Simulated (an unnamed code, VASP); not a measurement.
# Cross-check of HgS (Metacinnabar) between VASP and the unnamed code, part 2 of 3

Wanted: the spread between two codes on one cell, functional and k mesh.

VASP 6.6.1 and the unnamed code.

So far. Step 2 (VASP: band structure, HSE06): The k-mesh is coarse for exact exchange; levels may shift by about 0.1 eV on a finer one.

## 3. The unnamed code: band structure, HSE06

Level of this step: the unnamed code beside VASP: Kohn-Sham DFT, plane waves, HSE06 (unnamed code).

The unnamed code runs on its default PAW (the set named soft_2) files.

The same cell, functional, mesh and smearing now go to the unnamed code, which takes its cutoff from its data sets.

The input, input.yaml:

```yaml
crystal:
  lattice:
    - [0.0, 2.92585, 2.92585]
    - [2.92585, 0.0, 2.92585]
    - [2.92585, 2.92585, 0.0]
  atoms:
    - { symbol: Hg, position: [0.0, 0.0, 0.0] }
    - { symbol: S, position: [0.75, 0.75, 0.75] }
hamiltonian:
  xc: { exchange: pbe, correlation: pbe, exx: { coeff: 0.25, omega: 0.2 } }
  pseudopotentials: { kind: paw }
kpoints:
  mp_grid: { grid: [4, 4, 4] }
  band_path:
    path:
      - [0.0, 0.0, 0.0]
      - [0.5, 0.0, 0.5]
      - [0.5, 0.22222, 0.72222]
      - [0.40278, 0.34722, 0.75]
      - [0.125, 0.125, 0.25]
      - [0.27778, 0.27778, 0.27778]
      - [0.55556, 0.38889, 0.55556]
      - [0.58333, 0.25, 0.66667]
      - [0.5, 0.30556, 0.69444]
      - [0.48611, 0.48611, 0.52778]
      - [0.625, 0.25, 0.625]
      - [0.5, 0.0, 0.5]
    npoints: 1
scf:
  occupations: { method: gaussian, width: 0.03 }
  n_extra_bands: 7
output:
  forces: true
  stress: true
  eigenvalues: true
  write_density: true
  write_potential: true
  elf: true
  volumetric_format: npy
```

Started as:

```
$ dft run input.yaml --threads 4 --pin off --max-ram 9216MiB --backend cpu --events-out ev --progress --plain --runs-dir out
```

Numbers of over 12 decimals in the logs are rounded to 6 here.

The log of the run:

```text
Warning: output.stress: scf.convergence.dr2_threshold = 1e-7 eV (the SCF's general default) is looser than the 2e-10 eV advised for a printed stress (1e-10 eV for each atom of the cell: 2). What an SCF threshold leaves in a stress goes as its square root, and in the free energy as the threshold itself, and one threshold admits the most on a small cell: [figures from the program's tests cut] Set scf.convergence.dr2_threshold to 2e-10 eV or tighter. The threshold is an SCF's pass mark: one that does not reach it within its budget of iterations ends unconverged, or closes short of it on a stop that the run arms, and scf.convergence.dr2_threshold's page says what that costs each kind of run
Warning: output.stress: scf.exx.energy_threshold = 1e-6 eV is looser than the 2e-8 eV advised for a stress under a hybrid functional (1e-8 eV for each atom of the cell: 2). Every SCF of the exchange loop can meet its threshold on dr2 while the loop round them stops early: no threshold on dr2 bounds what that leaves in the stress. Set scf.exx.energy_threshold to 2e-8 eV or tighter. The threshold is the loop's pass mark: a loop that does not reach it within its budget of cycles ends unconverged, and scf.exx.energy_threshold's page has the law
scf.n_extra_bands = 7 over 13 filled bands (N_el = 26.0): the run solves 20 bands
Engine: dft, aarch64-unknown-linux-gnu
Pseudopotentials: kind: paw
Pseudopotential: Hg, paw, valence charge 20, recommended cutoff 420 eV (normal), Hg.paw
Pseudopotential: S, paw, valence charge 6, recommended cutoff 420 eV (normal), S.paw
Functional definition: unnamed
  parameter a_1 = 0.25
  parameter omega_1 = 0.2/angstrom
  exchange = pbe_x + (-a_1)*pbe_x_sr(omega_1) + a_1*exact_x_sr(omega_1)
  correlation = pbe_c
Crystal: 2 atoms, lattice volume = 50.094 Å³
Basis set: ecut = 420 eV, 941 PW (Γ), exchange–correlation on 60×60×60 points (8 copies of the dense FFT grid, shifted against one another)
Bands: 20, of which v1, the nominal top of the filled ones, is band 13 counted from 1 (12 counted from 0)
Symmetry: 24 space group operations
Space group: F-43m (ITA 216), of the structure as read, at distance tolerance 3.7e-5 Å
k-points: 8 of 64 (time reversal used)
Non-local potential: Hg, projectors of the file, l = 0: 3, l = 1: 2, l = 2: 2, l = 3: 1
Non-local potential: S, projectors of the file, l = 0: 2, l = 1: 2, l = 2: 2
PAW form: soft (Blöchl's): semilocal exchange-correlation on the pseudo side does not see the compensation charge
PAW frozen core: Hg, regenerated for the run's functional, and the local potential with it (the file was generated under x = pbe(κ = 0.804, μ = 0.219515), c = pbe(β = 0.066725))
PAW frozen core: S, regenerated for the run's functional, and the local potential with it (the file was generated under x = pbe(κ = 0.804, μ = 0.219515), c = pbe(β = 0.066725))
PAW one-centre angular grid: Hg, 590 points (default); XC on 64 Gauss nodes
PAW one-centre angular grid: S, 110 points (default); XC on 64 Gauss nodes
Initial density: superposition of atomic densities (neutral atoms: chi_scale 0, normalization atom), corrected by the library's trained network
Initial wavefunctions: pseudopotential atomic-orbital guess
Functional: x = pbe(κ = 0.804, μ = 0.219515), c = pbe(β = 0.066725), warm-up for x = pbe(κ = 0.804, μ = 0.219515) + 0.25 (exact − pbe) at short range (hse, ω = 0.2 Å⁻¹), c = pbe(β = 0.066725)
SCF iter   1: F=—  HF=-14715.711922 eV  |F-HF|=—  |Δ(HF+E_count)|=         —  Δρ=2.35e-3  dr2=1.96e-3  ethr=1.77e-3  ⟨swp⟩=9.9  Hψ=787  notcnv=0
preconditioner: auto → none  [insulator: Δε(μ)=1.392 eV  Ē_g=13.949 eV  σ=0.030 eV  W_gap=0.67  n_scr=14 (ndim 8)  ℏωp=22.3 eV  f_vac=0.120  D(μ)=1.61/eV (n_scr^D=14)]
iter 2 solved again at ethr=6.44e-7 eV; its pass at ethr=7.54e-6 eV (dr2=1.68e-4 eV) is discarded
SCF iter   2: F=—  HF=-14715.711538 eV  |F-HF|=—  |Δ(HF+E_count)|=   3.84e-4  Δρ=5.03e-4  dr2=1.67e-4  ethr=6.44e-7  ⟨swp⟩=2.1  Hψ=704  notcnv=0  defer=1
SCF iter   3: F=—  HF=-14715.711528 eV  |F-HF|=—  |Δ(HF+E_count)|=   9.77e-6  Δρ=2.62e-4  dr2=1.33e-5  ethr=6.42e-7  ⟨swp⟩=3.1  Hψ=325  notcnv=0
SCF iter   4: F=—  HF=-14715.711551 eV  |F-HF|=—  |Δ(HF+E_count)|=   2.33e-5  Δρ=9.67e-5  dr2=1.62e-6  ethr=5.10e-8  ⟨swp⟩=3.0  Hψ=299  notcnv=0
SCF iter   5: F=—  HF=-14715.711559 eV  |F-HF|=—  |Δ(HF+E_count)|=   7.41e-6  Δρ=1.10e-5  dr2=2.57e-8  ethr=6.24e-9  ⟨swp⟩=3.0  Hψ=325  notcnv=0
SCF iter   6: F=-14715.711559 eV  HF=-14715.711559 eV  |F-HF|=2.08e-9  |Δ(HF+E_count)|=   2.85e-7  Δρ=1.03e-6  dr2=4.98e-10  ethr=9.88e-11  ⟨swp⟩=3.4  Hψ=342  notcnv=0
SCF 1 converged in 6 iterations: F = -14715.711559 eV  dr2 = 4.98e-10
  greatest PAW one-centre occupation: 1.000 electrons in one spin orbital (limit 2), on the Hg atom at site 0 (counted from 0), in its partial waves of l = 0
Initial density: handed on by an earlier stage of this run
Initial wavefunctions: those handed on with the density
Functional: x = pbe(κ = 0.804, μ = 0.219515) + 0.25 (exact − pbe) at short range (hse, ω = 0.2 Å⁻¹), c = pbe(β = 0.066725)
Exchange kernel: α = 0.2500, screened, ω = 0.2000 Å⁻¹, Wigner–Seitz truncation, v(0) = 1108.5667 eV·Å³, q-mesh 4×4×4, nearest image of the exchange supercell L = 16.55 Å, pair-density grid 18×18×18, without the augmentation charges, whose exchange is taken in its separable form by FFT convolution over the k-point mesh (sized by the pseudopotential files, 24×24×24 at the most), smooth part of the exact exchange by density-matrix convolution
Frozen-core exchange: fock
iter 1 solved again at ethr=8.96e-5 eV; its pass at ethr=1.00e-1 eV (dr2=2.33e-2 eV) is discarded
SCF iter   1: F=—  HF=-14719.629526 eV  |F-HF|=—  |Δ(HF+E_count)|=         —  Δρ=8.51e-3  dr2=2.46e-2  ethr=8.96e-5  ⟨swp⟩=4.6  Hψ=744  notcnv=0
preconditioner: auto → none  [insulator: Δε(μ)=0.310 eV  Ē_g=15.944 eV  σ=0.030 eV  W_gap=1.00  n_scr=14 (ndim 8)  ℏωp=22.3 eV  f_vac=0.120  D(μ)=0.00/eV (n_scr^D=0)]
SCF iter   2: F=—  HF=-14719.621217 eV  |F-HF|=—  |Δ(HF+E_count)|=   8.31e-3  Δρ=3.49e-3  dr2=3.85e-3  ethr=8.82e-5  ⟨swp⟩=3.0  Hψ=369  notcnv=0
[...]
SCF iter   4: F=—  HF=-14719.620574 eV  |F-HF|=—  |Δ(HF+E_count)|=   9.36e-5  Δρ=2.41e-4  dr2=1.47e-3  ethr=1.41e-6  ⟨swp⟩=3.0  Hψ=292  notcnv=0
SCF iter   5: F=—  HF=-14719.633300 eV  |F-HF|=—  |Δ(HF+E_count)|=   1.27e-2  Δρ=1.00e-3  dr2=4.69e-4  ethr=1.06e-7  ⟨swp⟩=4.1  Hψ=488  notcnv=0
SCF iter   6: F=—  HF=-14719.633145 eV  |F-HF|=—  |Δ(HF+E_count)|=   1.55e-4  Δρ=9.57e-5  dr2=2.61e-5  ethr=1.06e-7  ⟨swp⟩=3.9  Hψ=390  notcnv=0
SCF iter   7: F=-14719.633318 eV  HF=-14719.633324 eV  |F-HF|=6.25e-6  |Δ(HF+E_count)|=   1.79e-4  Δρ=1.42e-4  dr2=1.01e-5  ethr=8.12e-9  ⟨swp⟩=4.1  Hψ=499  notcnv=0
SCF 2 stopped early in 7 iterations: F = -14719.633318 eV  dr2 = 1.01e-5
  greatest PAW one-centre occupation: 1.001 electrons in one spin orbital (limit 2), on the Hg atom at site 0 (counted from 0), in its partial waves of l = 0
hybrid outer 1: dexx = +1.436e-2 eV, tail = 4.94e-5 eV
Exchange kernel: α = 0.2500, screened, ω = 0.2000 Å⁻¹, Wigner–Seitz truncation, v(0) = 1108.5667 eV·Å³, q-mesh 4×4×4, nearest image of the exchange supercell L = 16.55 Å, pair-density grid 18×18×18, without the augmentation charges, whose exchange is taken in its separable form by FFT convolution over the k-point mesh (sized by the pseudopotential files, 24×24×24 at the most), smooth part of the exact exchange by density-matrix convolution
Frozen-core exchange: fock
SCF iter   1: F=—  HF=-14719.633284 eV  |F-HF|=—  |Δ(HF+E_count)|=         —  Δρ=7.01e-5  dr2=2.77e-6  ethr=9.49e-7  ⟨swp⟩=3.8  Hψ=343  notcnv=0
preconditioner: auto → none  [insulator: Δε(μ)=0.477 eV  Ē_g=15.876 eV  σ=0.030 eV  W_gap=1.00  n_scr=14 (ndim 8)  ℏωp=22.3 eV  f_vac=0.128  D(μ)=0.00/eV (n_scr^D=0)]
SCF iter   2: F=—  HF=-14719.633283 eV  |F-HF|=—  |Δ(HF+E_count)|=   4.56e-7  Δρ=2.03e-5  dr2=1.38e-6  ethr=5.64e-9  ⟨swp⟩=3.0  Hψ=345  notcnv=0
SCF iter   3: F=—  HF=-14719.633308 eV  |F-HF|=—  |Δ(HF+E_count)|=   2.50e-5  Δρ=2.55e-5  dr2=2.74e-7  ethr=2.16e-10  ⟨swp⟩=4.1  Hψ=467  notcnv=0
SCF iter   4: F=—  HF=-14719.633308 eV  |F-HF|=—  |Δ(HF+E_count)|=   9.89e-8  Δρ=5.96e-6  dr2=2.70e-8  ethr=2.16e-10  ⟨swp⟩=3.0  Hψ=332  notcnv=0
SCF iter   5: F=—  HF=-14719.633308 eV  |F-HF|=—  |Δ(HF+E_count)|=  8.20e-10  Δρ=1.01e-6  dr2=2.33e-8  ethr=1.54e-11  ⟨swp⟩=3.0  Hψ=308  notcnv=0
SCF iter   6: F=-14719.633308 eV  HF=-14719.633308 eV  |F-HF|=2.95e-9  |Δ(HF+E_count)|=   1.62e-7  Δρ=4.40e-6  dr2=6.87e-9  ethr=1.38e-12 (applied; sched 1.00e-12)  ⟨swp⟩=4.9  Hψ=441  notcnv=0
SCF 3 converged in 6 iterations: F = -14719.633308 eV  dr2 = 6.87e-9
  Residual-converged pass: ⟨swp⟩=2.0  Hψ=182  notcnv=0  max |occ|·‖R‖ = 2.4e-6 eV (tolerance 2.4e-6 eV)  dr2=6.87e-9  dr2_onsite=5.29e-11  max |Δocc| = 6.3e-40
hybrid outer 2: dexx = +4.174e-7 eV, tail = 3.01e-8 eV, Δε = 2.76e-3 eV (about 8.64e-5 eV left of the loop's levels)
NSCF: frozen V_eff on 12 k-points
hybrid SCF converged: 2 outer / 13 inner (+6 warm-up), last move |dexx| = 4.17e-7 eV, tail = 3.01e-8 eV
Stability not checked: this state was not tested for a lower state beside it, because the functional holds exact exchange (a hybrid, or Hartree-Fock), whose exchange loop this test does not read (fock_operator; see scf.lower_state_search)
Free energy (F): -14719.633308 eV
Frozen-core exchange: fock
Harris-Foulkes:  -14719.633308 eV  (|F-HF|=2.95e-9)
Internal energy: -14719.633308 eV  (E = F + TS)
E sigma→0 (E₀):  -14719.633308 eV
Fermi energy:    8.000900 eV
--- Per-component energies (eV) ---
  E_band       = -550.702687
  E_kinetic    = 709.603329
  E_local      = -3431.972184  (includes V_loc(G=0)·N_el)
  E_nonlocal   = 103.942370
  E_hartree    = 1462.095487
  E_xc         = -252.806916
  E_vxc        = -276.799130  (∫ρ·V_xc dr)
  E_exx        = -89.529179  (= α·E_x^exact, valence–valence)
  E_paw        = -10522.704729  (= ΣΔE_a)
  E_vpaw       = -400.613058  (= ΣTr[D̂ρ^β])
  E_aug_tail   = 0.000963  (compensation charges beyond the density's cutoff)
  E_ewald      = -2696.337119
  E_core_change = -1.925330  (= ΣΔE_core)
  E_smearing   = -0.000000  (= −TS)
  E_closure    = -0.000000  (closes the sum)
  Σ components = -14719.633308   (vs F -14719.633308, Δ=0.00e0)
--- Forces (eV/Å), atoms counted from 1 ---
  atom   1  Hg    -0.00000000     0.00000000     0.00000000
  atom   2  S      0.00000000    -0.00000000     0.00000000
  max |Σ_I F_I| component: 3.15e-16 eV/Å
--- Stress (GPa, compression-positive) ---
        2.505051       0.000000      -0.000000
       -0.000000       2.505051       0.000000
        0.000000       0.000000       2.505051
  P = ⅓ Tr σ = 2.5051 GPa (25.051 kbar)
--- Band table (eV; the first three rows and the last of 8) ---
  k-point 0: bands = [... 9 lower, 0.5899, 7.7621, 7.7621, 7.7621, 8.2376, 14.8330, 14.8330, 14.8330, ... 3 higher]
  k-point 1: bands = [... 9 lower, 0.5955, 4.6336, 7.2140, 7.2140, 10.1237, 14.4051, 15.4588, 15.4588, ... 3 higher]
  k-point 2: bands = [... 9 lower, 1.0388, 1.8721, 6.6978, 6.6978, 10.3533, 15.5999, 15.5999, 15.8628, ... 3 higher]
  k-point 7: bands = [... 9 lower, 1.4217, 2.2399, 4.7457, 5.1970, 12.8034, 14.0234, 15.6381, 16.6452, ... 3 higher]
```

Run time: 19 s. Hardware: 4 threads of Arm Neoverse V1, shared host; peak memory 0.64 GiB.

## 4. Comparison

Known differences besides the PAW data sets themselves: exact exchange at q = 0 is treated differently, which shows on coarse meshes; VASP keeps PBE cores, the unnamed code makes them for the functional; the data sets hold 26 valence electrons in the unnamed code (default PAW (the set named soft_2) files) and 18 in VASP; the cutoff is 420 eV in the unnamed code and 350 eV in VASP; VASP takes a coarser grid for exact exchange (PRECFOCK = Fast). Total energies have different zeros and are not compared.

Both answers:

| quantity | unnamed code | VASP | difference |
| --- | --- | --- | --- |
| gap over the path points (eV) | 0.475 | 0.478 | -0.003 |

Levels at points of the path, from each program's valence-band top (eV; 4 filled, then empty):

| k (reciprocal lattice) | unnamed code | VASP |
| --- | --- | --- |
| 0.000 0.000 0.000 | -7.17 0.00 0.00 0.00 0.48 7.07 7.07 | -7.15 0.00 0.00 0.00 0.48 7.08 7.08 |
| 0.500 0.000 0.500 | -6.69 -5.27 -2.53 -2.53 4.27 4.28 9.71 | -6.67 -5.28 -2.53 -2.53 4.26 4.27 9.77 |
| 0.500 0.222 0.722 | -6.35 -5.51 -3.00 -2.56 5.01 6.13 8.04 | -6.33 -5.52 -3.01 -2.57 5.02 6.14 8.07 |
| 0.403 0.347 0.750 | -6.44 -5.49 -3.11 -2.11 4.49 5.75 9.03 | -6.42 -5.50 -3.12 -2.11 4.48 5.77 9.07 |
| 0.125 0.125 0.250 | -7.15 -2.30 -0.88 -0.26 2.37 6.36 7.50 | -7.13 -2.31 -0.88 -0.26 2.38 6.38 7.52 |
| 0.278 0.278 0.278 | -7.16 -3.52 -0.64 -0.64 2.45 6.78 7.76 | -7.14 -3.53 -0.64 -0.64 2.45 6.82 7.77 |
| 0.556 0.389 0.556 | -6.65 -5.67 -2.08 -1.37 3.60 6.78 8.32 | -6.63 -5.68 -2.09 -1.37 3.61 6.79 8.34 |
| 0.583 0.250 0.667 | -6.43 -5.49 -3.10 -2.18 4.58 5.79 8.83 | -6.41 -5.50 -3.10 -2.18 4.58 5.80 8.87 |
| 0.500 0.306 0.694 | -6.44 -5.47 -3.03 -2.25 4.85 6.32 7.64 | -6.43 -5.47 -3.03 -2.25 4.85 6.34 7.67 |
| 0.486 0.486 0.528 | -6.72 -5.87 -1.15 -1.09 2.68 7.68 7.88 | -6.70 -5.89 -1.15 -1.09 2.68 7.69 7.88 |

Among the levels compared (up to four filled and three empty ones at each point), filled levels agree within 22 meV and empty ones within 56 meV.

[end of part 2 of 3]

[Lines on the potential files, build, host, timing and source positions are cut from VASP's logs without a mark.]

[Logs are printed without paths, hosts, clocks, repeated set-up lines and the standing remarks that a program may print on its own settings, such as how far it seeks lower states.]

[Hosts, paths, dates, database ids (printed as entryN), source tags and the programs' standing remarks are cut or masked in the printed files.]
